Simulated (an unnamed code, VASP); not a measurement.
# Cross-check of MoS2 between VASP and the unnamed code, part 2 of 2

One calculation is typed for both programs; each brings its own data sets. How far apart do they land? Of the first pair: The structure shown is the start of the unnamed-code relaxation below; VASP solves that cell, so the two are compared at the walk's first step.

VASP 6.6.1 and the unnamed code.

So far: Starting point; the unnamed code: relaxation, PBE with D3(BJ); VASP: single point, PBE with D3(BJ), start cell, pair 1.

### 3. VASP: single point, PBE with D3(BJ), start cell, pair 1 (continued)

Level of this step: PBE with D3(BJ), no spin polarisation; plane waves and PAW (S, Mo_sv) (VASP).

Numbers of over 12 decimals in the logs are rounded to 6 here.

OUTCAR, selected parts (step 3):

```text
ion  position               nearest neighbor table
   1  0.000  0.000  0.690-   5 2.39   5 2.39   5 2.39
   2  0.667  0.333  0.563-   5 2.39   5 2.39   5 2.39
   3  0.333  0.667  0.437-   6 2.39   6 2.39   6 2.39
   4  0.000  0.000  0.310-   6 2.39   6 2.39   6 2.39
   5  0.333  0.667  0.626-   1 2.39   2 2.39   1 2.39   2 2.39   2 2.39   1 2.39
   6  0.667  0.333  0.374-   4 2.39   3 2.39   4 2.39   3 2.39   3 2.39   4 2.39

  LATTYP: Found a hexagonal cell.
 ALAT       =     3.1710000000
 C/A-ratio  =     7.6229880164

 Subroutine GETGRP returns: Found 12 space group operations
 (whereof 12 operations were pure point group operations)

The static configuration has the point symmetry D_3d.

 Found     19 irreducible k-points:

   k-points           NKPTS =     19   k-points in BZ     NKDIM =     19   number of bands    NBANDS=     32

   dimension x,y,z NGX =    24 NGY =   24 NGZ =  160
   dimension x,y,z NGXF=    48 NGYF=   48 NGZF=  320

   ENCUT  =  400.0 eV  29.40 Ry    5.42 a.u.   5.17  5.17 39.42*2*pi/ulx,y,z

   NELECT =      52.0000    total number of electrons

 k-points in reciprocal lattice and weights: Automatic mesh
   0.00000000  0.00000000  0.00000000       0.007
   0.08333333  0.00000000  0.00000000       0.042
   0.16666667  0.00000000  0.00000000       0.042
   0.25000000  0.00000000  0.00000000       0.042
   0.33333333  0.00000000  0.00000000       0.042
   0.41666667  0.00000000  0.00000000       0.042
   0.50000000  0.00000000  0.00000000       0.021
   0.08333333  0.08333333  0.00000000       0.042
   0.16666667  0.08333333  0.00000000       0.083
[...]
0.33333333  0.25000000  0.00000000       0.083
   0.33333333  0.33333333  0.00000000       0.014

 average (electrostatic) potential at core
       1 -90.7356       2 -90.7642       3 -90.7642       4 -90.7356       5 -81.0582
       6 -81.0582

 E-fermi :   1.4505

 k-point     1 :       0.0000    0.0000    0.0000
  band No.  band energies     occupation
    ...
     26       1.1022      2.00000
     27       1.1022      2.00000
     28       1.1147      2.00000
     29       1.1531      2.00000
     30       1.1531      2.00000
     31       4.8525      0.00000
     32       4.8549      0.00000

 k-point     2 :       0.0833    0.0000    0.0000
  band No.  band energies     occupation
    ...
     23      -0.0230      2.00000
     24       0.0009      2.00000
     25       0.4406      2.00000
     26       0.7856      2.00000
     27       1.4138      1.72550
     28       1.5177      0.06741
     29       1.5651      0.00649
     30       1.6677      0.00004
     31       4.4779      0.00000
     32       4.5419      0.00000

 k-point     3 :       0.1667    0.0000    0.0000
  band No.  band energies     occupation
    ...
     22      -0.5182      2.00000
     23      -0.4854      2.00000
     24      -0.4851      2.00000
     25       0.3137      2.00000
     26       0.5136      2.00000
     27       1.7058      0.00001
     28       1.9844      0.00000
     29       2.0451      0.00000
     30       2.0653      0.00000
     31       3.9533      0.00000
    ...

 Edisp (eV)   -2.22827

  Total       1.73977     1.73977     4.97996     0.00000     0.00000    -0.00000
  in kB      13.24214    13.24214    37.90460     0.00000     0.00000    -0.00000
  external pressure =       21.46 kB  Pullay stress =        0.00 kB

  energy-cutoff  :      400.00
  volume of cell :      210.50
      direct lattice vectors                 reciprocal lattice vectors
     3.171000000  0.000000000  0.000000000     0.315357931  0.182071957  0.000000000
    -1.585500000  2.746167000  0.000000000     0.000000000  0.364143914  0.000000000
     0.000000000  0.000000000 24.172495000     0.000000000  0.000000000  0.041369333

 POSITION                                       TOTAL-FORCE (eV/Angst)
 -----------------------------------------------------------------------------------
      0.00000      0.00000     16.67250         0.000000     -0.000000      0.953735
      1.58550      0.91539     13.61500        -0.000000      0.000000     -1.015683
     -0.00000      1.83078     10.55750         0.000000     -0.000000      1.015683
      0.00000      0.00000      7.50000        -0.000000      0.000000     -0.953735
     -0.00000      1.83078     15.14375        -0.000000      0.000000     -0.065515
      1.58550      0.91539      9.02875         0.000000     -0.000000      0.065515
 -----------------------------------------------------------------------------------
    total drift:                               -0.000000     -0.000000     -0.000000

  FREE ENERGIE OF THE ION-ELECTRON SYSTEM (eV)
  ---------------------------------------------------
  free  energy   TOTEN  =       -44.0910211409 eV

  energy  without entropy=      -44.0848950987  energy(sigma->0) =      -44.08795812

 total charge
# of ion       s       p       d       tot
------------------------------------------
    1        1.365   2.346   0.000   3.712
    2        1.367   2.342   0.000   3.710
    3        1.367   2.342   0.000   3.710
    4        1.365   2.346   0.000   3.712
    5        2.305   6.235   3.958  12.498
    6        2.305   6.235   3.958  12.498
--------------------------------------------------
tot         10.075  21.848   7.915  39.839

[... 3 further parts left out ...]
```

This run has no spin polarisation, so a moment on Mo, if there is one, isn't seen.

### 4. Side by side

Known differences besides the potentials themselves: the cutoff is 420 eV in the unnamed code and 400 eV in VASP. Total energies have different zeros and are not compared.

Forces (eV/Å; atoms numbered as in POSCAR):

```csv
atom,"unnamed code x, y, z","VASP x, y, z"
S1,"0.000, 0.000, 0.960","0.000, 0.000, 0.954"
S2,"0.000, 0.000, -1.022","0.000, 0.000, -1.016"
S3,"0.000, 0.000, 1.022","0.000, 0.000, 1.016"
S4,"0.000, 0.000, -0.960","0.000, 0.000, -0.954"
Mo5,"0.000, 0.000, -0.067","0.000, 0.000, -0.066"
Mo6,"0.000, 0.000, 0.067","0.000, 0.000, 0.066"
```

The forces differ by 3.1 meV/Å r.m.s., which is 0.7 % of the r.m.s. force of 0.465 eV/Å (both taken over all components). Where the cell holds vacuum, a pressure given here is an average over it and none of the material.

### 5. The unnamed code: relaxation, PBE with D3(BJ)

This run makes the geometry at which the two programs are then compared.

The structure compared here is the end of the unnamed-code relaxation.

This is the run of step 2 again, met here at its other cell.

### 6. VASP: single point, PBE with D3(BJ), cell relaxed in part, pair 2

The same cell, functional, mesh and smearing now go to VASP, with its own data sets.

INCAR reads:

```
SYSTEM = MoS2
PREC = Accurate
ENCUT = 500
EDIFF = 1E-06
NELM = 120
ISMEAR = -1
SIGMA = 0.02
LREAL = .FALSE.
ALGO = Normal
GGA = PE
IVDW = 12
NBANDS = 32
LASPH = .TRUE.
LORBIT = 11
LWAVE = .FALSE.
LCHARG = .FALSE.
ISIF = 2
GGA_COMPAT = .FALSE.
KPAR = 2
```

POSCAR reads:

```
MoS2
1.0
    3.1343202933      0.0000000000      0.0000000000
   -1.5671601467      2.7144009976      0.0000000000
    0.0000000000      0.0000000000     24.1724950000
S Mo
4 2
Direct
    0.0000000000      0.0000000000      0.6890122594
    0.6666666667      0.3333333333      0.5561285822
    0.3333333333      0.6666666667      0.4438714178
    0.0000000000      0.0000000000      0.3109877406
    0.3333333333      0.6666666667      0.6226055191
    0.6666666667      0.3333333333      0.3773944809
```

KPOINTS reads:

```
Automatic mesh
0
Gamma
12 12 1
0 0 0
```

PAW data sets: S and Mo_sv (PBE family, release 64).

Started as:

```
> mpirun -np 2 vasp_std
```

The log of the run:

```text
[... set-up lines as in an earlier step ...]
 entering main loop
       N       E                     dE             d eps       ncg     rms          rms(c)
DAV:   1     0.437580908585E+03    0.43758E+03   -0.27744E+04  1472   0.137E+03
DAV:   2    -0.153796053914E+02   -0.45296E+03   -0.44274E+03  1560   0.340E+02
DAV:   3    -0.440685355958E+02   -0.28689E+02   -0.28107E+02  1536   0.770E+01
DAV:   4    -0.449770264844E+02   -0.90849E+00   -0.90169E+00  1552   0.136E+01
[...]
DAV:  23    -0.419385465200E+02   -0.10726E-05   -0.48804E-08   840   0.807E-04    0.383E-04
DAV:  24    -0.419385482716E+02   -0.17515E-05   -0.10890E-07   872   0.627E-04    0.919E-05
DAV:  25    -0.419385487827E+02   -0.51119E-06   -0.36933E-08   808   0.376E-04
   1 F= -.44246183E+02 E0= -.44243905E+02  d E =-.455616E-02
```

OUTCAR, selected parts (step 6):

```text
 Edisp (eV)   -2.30763

  Total      -0.06594    -0.06594    -0.04681     0.00000     0.00000     0.00000
  in kB      -0.51369    -0.51369    -0.36470     0.00000     0.00000     0.00000
  external pressure =       -0.46 kB  Pullay stress =        0.00 kB

 POSITION                                       TOTAL-FORCE (eV/Angst)
 -----------------------------------------------------------------------------------
      0.00000      0.00000     16.65515        -0.000000     -0.000000     -0.007725
      1.56716      0.90480     13.44302         0.000000      0.000000      0.003551
     -0.00000      1.80960     10.72948        -0.000000     -0.000000     -0.003551
      0.00000      0.00000      7.51735         0.000000     -0.000000      0.007725
     -0.00000      1.80960     15.04993        -0.000000      0.000000      0.012706
      1.56716      0.90480      9.12257         0.000000      0.000000     -0.012706
 -----------------------------------------------------------------------------------
    total drift:                                0.000000     -0.000000      0.000000

  FREE ENERGIE OF THE ION-ELECTRON SYSTEM (eV)
  ---------------------------------------------------
  free  energy   TOTEN  =       -44.2461827735 eV

  energy  without entropy=      -44.2416266125  energy(sigma->0) =      -44.24390469

[... 1 part as in an earlier step ...]

[... 2 further parts left out ...]
[key lines of the parts left out:]
E-fermi :   1.5587
```

### 7. Side by side

What differs besides the data sets and the points named for the pairs above, as far as they apply: the cutoff is 420 eV in the unnamed code and 500 eV in VASP; the unnamed code's pressure holds a Pulay correction, VASP's none. Total energies have different zeros and are not compared.

The two programs side by side:

```csv
quantity,unnamed code,VASP,difference
pressure (GPa),0.01,-0.05,+0.05
```

The largest component of a force difference here is 13 meV/Å. Where the cell holds vacuum, a pressure given here is an average over it and none of the material.

### 8. Outcome

| Item | Value |
| --- | --- |
| r.m.s. force difference (single point, PBE with D3(BJ), start cell, pair 1) | 0.67 % of the r.m.s. force |
| difference in pressure (single point, PBE with D3(BJ), cell relaxed in part, pair 2) | 0.053 GPa |

What this shows: The r.m.s. force difference is 0.67 % of the r.m.s. force (single point, PBE with D3(BJ), start cell, pair 1), within the 3 % picked in this series as the mark of a large difference. Such differences can come from data sets, numerical settings and the points named under the comparisons, not from the functional's error against experiment.

[Lines on the potential files, build, host, timing and source positions are cut from VASP's logs without a mark.]

[Logs are printed without paths, hosts, clocks, repeated set-up lines and the standing remarks that a program may print on its own settings, such as how far it seeks lower states.]

[Hosts, paths, dates, database ids (printed as entryN), source tags and the programs' standing remarks are cut or masked in the printed files.]

[VASP runs that did not converge can be left out without a line of their own.]
